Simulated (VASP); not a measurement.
# LaAl2Si2 (P-3m1) in VASP: single point with PBEsol

Aim: the single point of LaAl2Si2 with PBEsol.

Everything below comes from runs of VASP 6.6.1. Logs are shortened: lines on timing, memory, paths and dates and some standing lists are left out, and cuts for length are marked.

**1. The cell of the first run**

The structure is trigonal, space group P-3m1 (No. 164). The conventional cell has a = 4.209 Å, b = 4.209 Å, c = 6.922 Å, α = 90.00°, β = 90.00°, γ = 120.00°. Within 3.3 Å of Al (site symmetry 3m) lie 4 Si at 2.51 to 2.54 Å and 3 Al at 3.08 Å. Si (site symmetry 3m) has 4 Al at 2.51 to 2.54 Å and 3 La at 3.07 Å within 3.3 Å. Within 4.0 Å of La (site symmetry -3m) lie 6 Si at 3.07 Å and 6 Al at 3.50 Å.

**2. Single point, PBEsol**

INCAR reads:

```
ALGO = All
EDIFF = 1E-6
ENCUT = 500
GGA = PS
GGA_COMPAT = False
ISEARCH = 1
ISIF = 2
ISMEAR = 0
KPAR = 4
LASPH = True
LCHARG = False
LMAXMIX = 6
LREAL = False
LWAVE = False
NBANDS = 66
NELM = 300
PREC = Accurate
SIGMA = 0.05
```

KPOINTS reads:

```
k-points
0
Gamma
  4 3 3
```

POSCAR reads:

```
LaAl2Si2
1.0
    0.0000000000      0.0000000000     -6.9221261038
    4.2093335959     -7.2907796542      0.0000000000
   -8.4186671919      0.0000000000      0.0000000000
Al Si La
8 8 4
Direct
    0.6370931960      0.3333333333      0.1666666667
    0.6370931960      0.8333333333      0.1666666667
    0.6370931960      0.3333333333      0.6666666667
    0.6370931960      0.8333333333      0.6666666667
    0.3629068040      0.1666666667      0.3333333333
    0.3629068040      0.6666666667      0.3333333333
    0.3629068040      0.1666666667      0.8333333333
    0.3629068040      0.6666666667      0.8333333333
    0.2706570044      0.3333333333      0.1666666667
    0.2706570044      0.8333333333      0.1666666667
    0.2706570044      0.3333333333      0.6666666667
    0.2706570044      0.8333333333      0.6666666667
    0.7293429956      0.1666666667      0.3333333333
    0.7293429956      0.6666666667      0.3333333333
    0.7293429956      0.1666666667      0.8333333333
    0.7293429956      0.6666666667      0.8333333333
    0.0000000000      0.5000000000      0.5000000000
    0.0000000000      1.0000000000      0.5000000000
    0.0000000000      0.5000000000      1.0000000000
    0.0000000000      1.0000000000      1.0000000000
```

Potentials or basis: VASP PAW PBE potentials, release 64 (Al, Si, La).

Run with:

```bash
> cat potpaw_PBE.64/Al/POTCAR potpaw_PBE.64/Si/POTCAR potpaw_PBE.64/La/POTCAR > POTCAR
> mpirun -np 4 vasp_std > vasp.out
```

OUTCAR:

```text
EDIFF = 1E-6
   ENCUT = 500
   GGA = PS
   ISIF = 2
   ISMEAR = 0
   LASPH = True
   LREAL = False
   NELM = 300
   PREC = Accurate

 ion  position               nearest neighbor table
   1  0.637  0.333  0.167-  13 2.51  14 2.51  15 2.51   9 2.54   5 3.08   6 3.08   7 3.08  20 3.50
                            17 3.50  19 3.50
   2  0.637  0.833  0.167-  14 2.51  13 2.51  16 2.51  10 2.54   6 3.08   5 3.08   8 3.08  19 3.50
                            18 3.50  20 3.50
   3  0.637  0.333  0.667-  15 2.51  16 2.51  13 2.51  11 2.54   7 3.08   8 3.08   5 3.08  18 3.50
                            19 3.50  17 3.50
   4  0.637  0.833  0.667-  16 2.51  15 2.51  14 2.51  12 2.54   8 3.08   7 3.08   6 3.08  17 3.50
                            20 3.50  18 3.50
   5  0.363  0.167  0.333-   9 2.51  10 2.51  11 2.51  13 2.54   1 3.08   2 3.08   3 3.08  17 3.50
                            20 3.50  18 3.50
   6  0.363  0.667  0.333-  10 2.51   9 2.51  12 2.51  14 2.54   2 3.08   1 3.08   4 3.08  18 3.50
                            19 3.50  17 3.50
   7  0.363  0.167  0.833-  11 2.51  12 2.51   9 2.51  15 2.54   3 3.08   4 3.08   1 3.08  19 3.50
                            18 3.50  20 3.50
   8  0.363  0.667  0.833-  12 2.51  11 2.51  10 2.51  16 2.54   4 3.08   3 3.08   2 3.08  20 3.50
                            17 3.50  19 3.50
   9  0.271  0.333  0.167-   5 2.51   6 2.51   7 2.51   1 2.54  20 3.07  17 3.07  19 3.07
  10  0.271  0.833  0.167-   6 2.51   5 2.51   8 2.51   2 2.54  19 3.07  18 3.07  20 3.07
  11  0.271  0.333  0.667-   7 2.51   8 2.51   5 2.51   3 2.54  18 3.07  19 3.07  17 3.07
  12  0.271  0.833  0.667-   8 2.51   7 2.51   6 2.51   4 2.54  17 3.07  20 3.07  18 3.07
  13  0.729  0.167  0.333-   1 2.51   2 2.51   3 2.51   5 2.54  17 3.07  20 3.07  18 3.07
  14  0.729  0.667  0.333-   2 2.51   1 2.51   4 2.51   6 2.54  18 3.07  19 3.07  17 3.07
  15  0.729  0.167  0.833-   3 2.51   4 2.51   1 2.51   7 2.54  19 3.07  18 3.07  20 3.07
  16  0.729  0.667  0.833-   4 2.51   3 2.51   2 2.51   8 2.54  20 3.07  17 3.07  19 3.07
  17  0.000  0.500  0.500-  12 3.07  13 3.07   9 3.07  16 3.07  14 3.07  11 3.07   4 3.50   5 3.50
                             1 3.50   8 3.50   6 3.50   3 3.50
  18  0.000  0.000  0.500-  11 3.07  14 3.07  10 3.07  15 3.07  12 3.07  13 3.07   3 3.50   6 3.50
                             2 3.50   7 3.50   4 3.50   5 3.50
  19  0.000  0.500  0.000-  10 3.07  15 3.07  14 3.07  11 3.07   9 3.07  16 3.07   2 3.50   7 3.50
                             6 3.50   3 3.50   1 3.50   8 3.50
  20  0.000  0.000  0.000-   9 3.07  16 3.07  13 3.07  12 3.07  15 3.07  10 3.07   1 3.50   8 3.50
                             5 3.50   4 3.50   7 3.50   2 3.50

  LATTYP: Found a hexagonal cell.
 ALAT       =     8.4186671919
 C/A-ratio  =     0.8222353902

  Lattice vectors:

 A1 = (   4.2093335959,  -7.2907796542,   0.0000000000)
 A2 = (  -8.4186671919,   0.0000000000,   0.0000000000)
 A3 = (   0.0000000000,   0.0000000000,  -6.9221261038)

Analysis of symmetry for initial positions (statically):
=====================================================================
 Subroutine PRICEL returns following result:

  LATTYP: Found a hexagonal cell.
 ALAT       =     4.2093335959
 C/A-ratio  =     1.6444707805

  Lattice vectors:

 A1 = (   2.1046667979,  -3.6453898271,   0.0000000000)
 A2 = (  -4.2093335959,   0.0000000000,   0.0000000000)
 A3 = (   0.0000000000,   0.0000000000,  -6.9221261038)

   4 primitive cells build up your supercell.

 Routine SETGRP: Setting up the symmetry group for a
 hexagonal supercell.

 Subroutine GETGRP returns: Found 12 space group operations
 (whereof 12 operations were pure point group operations)
 out of a pool of 24 trial point group operations.

The static configuration has the point symmetry D_3d.

Analysis of symmetry for dynamics (positions and initial velocities):
=====================================================================
 Subroutine PRICEL returns following result:

  LATTYP: Found a hexagonal cell.
 ALAT       =     4.2093335959
 C/A-ratio  =     1.6444707805

  Lattice vectors:

 A1 = (   2.1046667979,  -3.6453898271,   0.0000000000)
 A2 = (  -4.2093335959,   0.0000000000,   0.0000000000)
 A3 = (   0.0000000000,   0.0000000000,  -6.9221261038)

   4 primitive cells build up your supercell.

 Routine SETGRP: Setting up the symmetry group for a
 hexagonal supercell.

 Subroutine GETGRP returns: Found 12 space group operations
 (whereof 12 operations were pure point group operations)
 out of a pool of 24 trial point group operations.

The dynamic configuration has the point symmetry D_3d.

 Subroutine INISYM returns: Found 12 space group operations
 (whereof 12 operations are pure point group operations),
 and found     4 'primitive' translations

----------------------------------------------------------------------------------------

                                     Primitive cell

  volume of cell :     106.2177

  direct lattice vectors                    reciprocal lattice vectors
     2.104666798 -3.645389827  0.000000000     0.000000000 -0.274319084  0.000000000
    -4.209333596  0.000000000  0.000000000    -0.237567296 -0.137159542  0.000000000
     0.000000000  0.000000000 -6.922126104     0.000000000  0.000000000 -0.144464285

  length of vectors
     4.209333596  4.209333596  6.922126104     0.274319084  0.274319084  0.144464285

  position of ions in fractional coordinates (direct lattice)
     0.666666667  0.333333333  0.637093196
     0.333333333  0.666666667  0.362906804
     0.666666667  0.333333333  0.270657004
     0.333333333  0.666666667  0.729342996
     0.000000000  1.000000000  0.000000000

  ion indices of the primitive-cell ions
   primitive index   ion index
                 1           1
                 2           5
                 3           9
                 4          13
                 5          19

----------------------------------------------------------------------------------------

 KPOINTS: k-points

Automatic generation of k-mesh.
 Grid dimensions read from file:
 generate k-points for:    4    3    3

 Generating k-lattice:

  Cartesian coordinates                     Fractional coordinates (reciprocal lattice)
     0.000000000  0.000000000 -0.036116071     0.250000000  0.000000000  0.000000000
     0.000000000 -0.045719847  0.000000000     0.000000000  0.333333333  0.000000000
    -0.039594549 -0.022859924  0.000000000     0.000000000 -0.000000000  0.333333333

  Length of vectors
     0.036116071  0.045719847  0.045719847

  Shift w.r.t. Gamma in fractional coordinates (k-lattice)
     0.000000000  0.000000000  0.000000000

 Subroutine IBZKPT returns following result:
 ===========================================

 Found     10 irreducible k-points:

 Following reciprocal coordinates:
            Coordinates               Weight
  0.000000  0.000000  0.000000      1.000000
  0.250000  0.000000  0.000000      2.000000
  0.500000  0.000000  0.000000      1.000000
  0.000000  0.333333  0.000000      6.000000
  0.250000  0.333333  0.000000      6.000000
  0.250000 -0.000000  0.333333      6.000000
  0.500000  0.333333  0.000000      6.000000
  0.000000  0.333333  0.333333      2.000000
  0.250000  0.333333  0.333333      4.000000
  0.500000  0.333333  0.333333      2.000000
   k-points           NKPTS =     10   k-points in BZ     NKDIM =     10   number of bands    NBANDS=     66
   number of dos      NEDOS =    301   number of ions     NIONS =     20
   total plane-waves  NPLWV = 204800
   dimension x,y,z NGX =    50 NGY =   64 NGZ =   64
   dimension x,y,z NGXF=   100 NGYF=  128 NGZF=  128
   ions per type =               8   8   4
   NGX,Y,Z   is equivalent  to a cutoff of  12.01, 12.64, 12.64 a.u.
   NGXF,Y,Z  is equivalent  to a cutoff of  24.02, 25.28, 25.28 a.u.
 SYSTEM =  unknown system
   PREC   = accura    normal or accurate (medium, high low for compatibility)
   ISTART =      0    job   : 0-new  1-cont  2-samecut
   ICHARG =      2    charge: 1-file 2-atom 10-const
   ISPIN  =      1    spin polarized calculation?
   LNONCOLLINEAR =      F non collinear calculations
   LSORBIT =      F    spin-orbit coupling
   LASPH  =      T    aspherical Exc in radial PAW
   ENCUT  =  500.0 eV  36.75 Ry    6.06 a.u.  12.62 15.35 15.35*2*pi/ulx,y,z
   NELM   =    300;   NELMIN=  2; NELMDL= -5     # of ELM steps
   EDIFF  = 0.1E-05   stopping-criterion for ELM
   LREAL  =      F    real-space projection
   EDIFFG = 0.1E-04   stopping-criterion for IOM
   NSW    =      0    number of steps for IOM
   IBRION =     -1    ionic relax: 0-MD 1-quasi-New 2-CG
   NFREE  =      0    steps in history (QN), initial steepest desc. (CG)
   ISIF   =      2    stress and relaxation
   ISYM   =      2    0-nonsym 1-usesym 2-fastsym
   POTIM  = 0.5000    time-step for ionic-motion
   TEBEG  =    0.0;   TEEND  =   0.0 temperature during run
   PSTRESS=    0.0 pullay stress
   NELECT =     100.0000    total number of electrons
   NUPDOWN=      -1.0000    fix difference up-down
   EMIN   =  10.00;   EMAX   =-10.00  energy-range for DOS
   EFERMI =   0.00;   METHOD = LEGACY
   ISMEAR =     0;   SIGMA  =   0.05  broadening in eV -4-tet -1-fermi 0-gaus
   EFERMI_NEDOS =   21; number of points for ismear=-14 and -15
   IALGO  =     58    algorithm
   IMIX   =      4    mixing-type and parameters
     AMIX     =   0.40;   BMIX     =  1.00
     AMIX_MAG =   1.60;   BMIX_MAG =  1.00
  volume/ion in A,a.u.               =      21.24       143.36
  Fermi-wavevector in a.u.,A,eV,Ry     =   1.010778  1.910094 13.900701  1.021673
  Thomas-Fermi vector in A             =   2.143788
   LORBIT       =      0    0 simple, 1 ext, 2 COOP (PROOUT), +10 PAW based schemes
   GGA     = PS    functional components
   LHFCALC =     F    Hartree Fock is set to
   AEXX    =    0.0000 exact exchange contribution
   IVDW    =     0    specifies the selected vdW correction
   LEPSILON=     F    determine dielectric tensor
   LRPA    =     F    only Hartree local field effects (RPA)
 non-spin polarized calculation
 Gauss-broadening in eV      SIGMA  =   0.05
  energy-cutoff  :      500.00
  volume of cell :      424.87
 maximum number of plane-waves:     10848
   NGX = 25   NGY = 31   NGZ = 31

 number of electron     100.0000000 magnetization

 number of electron      99.9999995 magnetization

 Free energy of the ion-electron system (eV)
  ---------------------------------------------------
  ext. energy  EPLUGINS =         0.00000000
  ---------------------------------------------------
  free energy    TOTEN  =      -108.62034544 eV

  energy without entropy =     -108.60793614  energy(sigma->0) =     -108.61414079

 E-fermi :   7.5821     XC(G=0):  -9.9618

 val. band max:        7.5427604899   @ k =   0.0000   0.0000   0.0000
 cond. band min:       7.6005969780   @ k =   0.2500   0.3333   0.0000
 fundamental gap:      0.0578364880
 Fermi energy:         7.5821169699

 k-point     1 :       0.0000    0.0000    0.0000
  band No.  band energies     occupation
      1     -25.0681      2.00000
      2     -25.0304      2.00000
      3     -25.0304      2.00000
      4     -25.0304      2.00000
      5      -9.1817      2.00000
      6      -9.1817      2.00000
[... 54 lines left out ...]
     61       9.1099      0.00000
     62       9.1075      0.00000

 k-point     2 :       0.2500    0.0000    0.0000
  band No.  band energies     occupation
      1     -25.0681      2.00000
      2     -25.0304      2.00000
      3     -25.0304      2.00000
      4     -25.0304      2.00000
      5      -9.1804      2.00000
      6      -9.1804      2.00000
[... 518 lines left out ...]
      5      -9.0177      2.00000
      6      -9.0177      2.00000
[... 54 lines left out ...]
     61       9.1883      0.00000
     62       9.1936      0.00000
 [bands above 62 left out]

------------------------ aborting loop because EDIFF is reached ----------------------------------------

  FORCE on cell =-STRESS in cart. coord.  units (eV):
  Direction    XX          YY          ZZ          XY          YZ          ZX
  --------------------------------------------------------------------------------------
  -------------------------------------------------------------------------------------
  Total        0.9148514      0.9148514      0.1974553      0.0000000     -0.0000000     -0.0000000
  in kB        3.4498824      3.4498824      0.7445994      0.0000000     -0.0000000     -0.0000000
  external PRESSURE =       2.5481214 kB  Pullay stress =       0.0000000 kB

 VOLUME and BASIS-vectors are now :
 -----------------------------------------------------------------------------
  energy-cutoff  :      500.00
  volume of cell :      424.87
      direct lattice vectors                 reciprocal lattice vectors
     0.000000000  0.000000000 -6.922126104     0.000000000  0.000000000 -0.144464285
     4.209333596 -7.290779654  0.000000000     0.000000000 -0.137159542  0.000000000
    -8.418667192  0.000000000  0.000000000    -0.118783648 -0.068579771  0.000000000

 POSITION                                       TOTAL-FORCE (eV/Angst)
 -----------------------------------------------------------------------------------
     -0.00000     -2.43026     -4.41004         0.000000      0.000000     -0.008656
      2.10467     -6.07565     -4.41004         0.000000      0.000000     -0.008656
     -4.20933     -2.43026     -4.41004         0.000000      0.000000     -0.008656
     -2.10467     -6.07565     -4.41004         0.000000      0.000000     -0.008656
     -2.10467     -1.21513     -2.51209        -0.000000     -0.000000      0.008656
      0.00000     -4.86052     -2.51209        -0.000000     -0.000000      0.008656
[... 12 lines left out ...]
      2.10467     -3.64539      0.00000         0.000000     -0.000000      0.000000
      0.00000      0.00000      0.00000         0.000000     -0.000000     -0.000000
 -----------------------------------------------------------------------------------
    total drift:                                0.000000     -0.000000      0.000000

  FREE ENERGIE OF THE ION-ELECTRON SYSTEM (eV)
  ---------------------------------------------------
  free  energy   TOTEN  =      -108.6203454415 eV

  energy  without entropy=     -108.6079352956  energy(sigma->0) =     -108.61414037
```

It took 3.1 min on 4 MPI ranks of Intel Xeon 6975P-C (Granite Rapids), shared host; peak memory 0.83 GiB.

Results:

| Item | Value |
| --- | --- |
| Free energy | -108.6203 eV |
| Pressure | 0.3 GPa |
| Largest force | 0.047 eV/Å |
| Band gap on the k mesh | zero (bands 50 and 51 overlap by 1.20 eV) |

Forces in eV/Å, atoms in the order of the input:
```
Al   0.000  0.000 -0.009
Al   0.000  0.000 -0.009
Al   0.000  0.000 -0.009
Al   0.000  0.000 -0.009
Al   0.000  0.000  0.009
Al   0.000  0.000  0.009
Al   0.000  0.000  0.009
Al   0.000  0.000  0.009
Si   0.000  0.000  0.047
Si   0.000  0.000  0.047
Si   0.000  0.000  0.047
Si   0.000  0.000  0.047
Si   0.000  0.000 -0.047
Si   0.000  0.000 -0.047
Si   0.000  0.000 -0.047
Si   0.000  0.000 -0.047
La   0.000  0.000  0.000
La   0.000  0.000  0.000
La   0.000  0.000  0.000
La   0.000  0.000  0.000
```

Stress tensor (GPa, compression positive):
```
0.34 0.00 0.00
0.00 0.34 0.00
0.00 0.00 0.07
```

Caveat: the PAW data sets were made with another functional, which shifts forces and pressure a little; spin-orbit coupling is left out, which moves the levels of the heavy elements.

The gap in the log of VASP goes by the Fermi energy; the results here count the filled bands.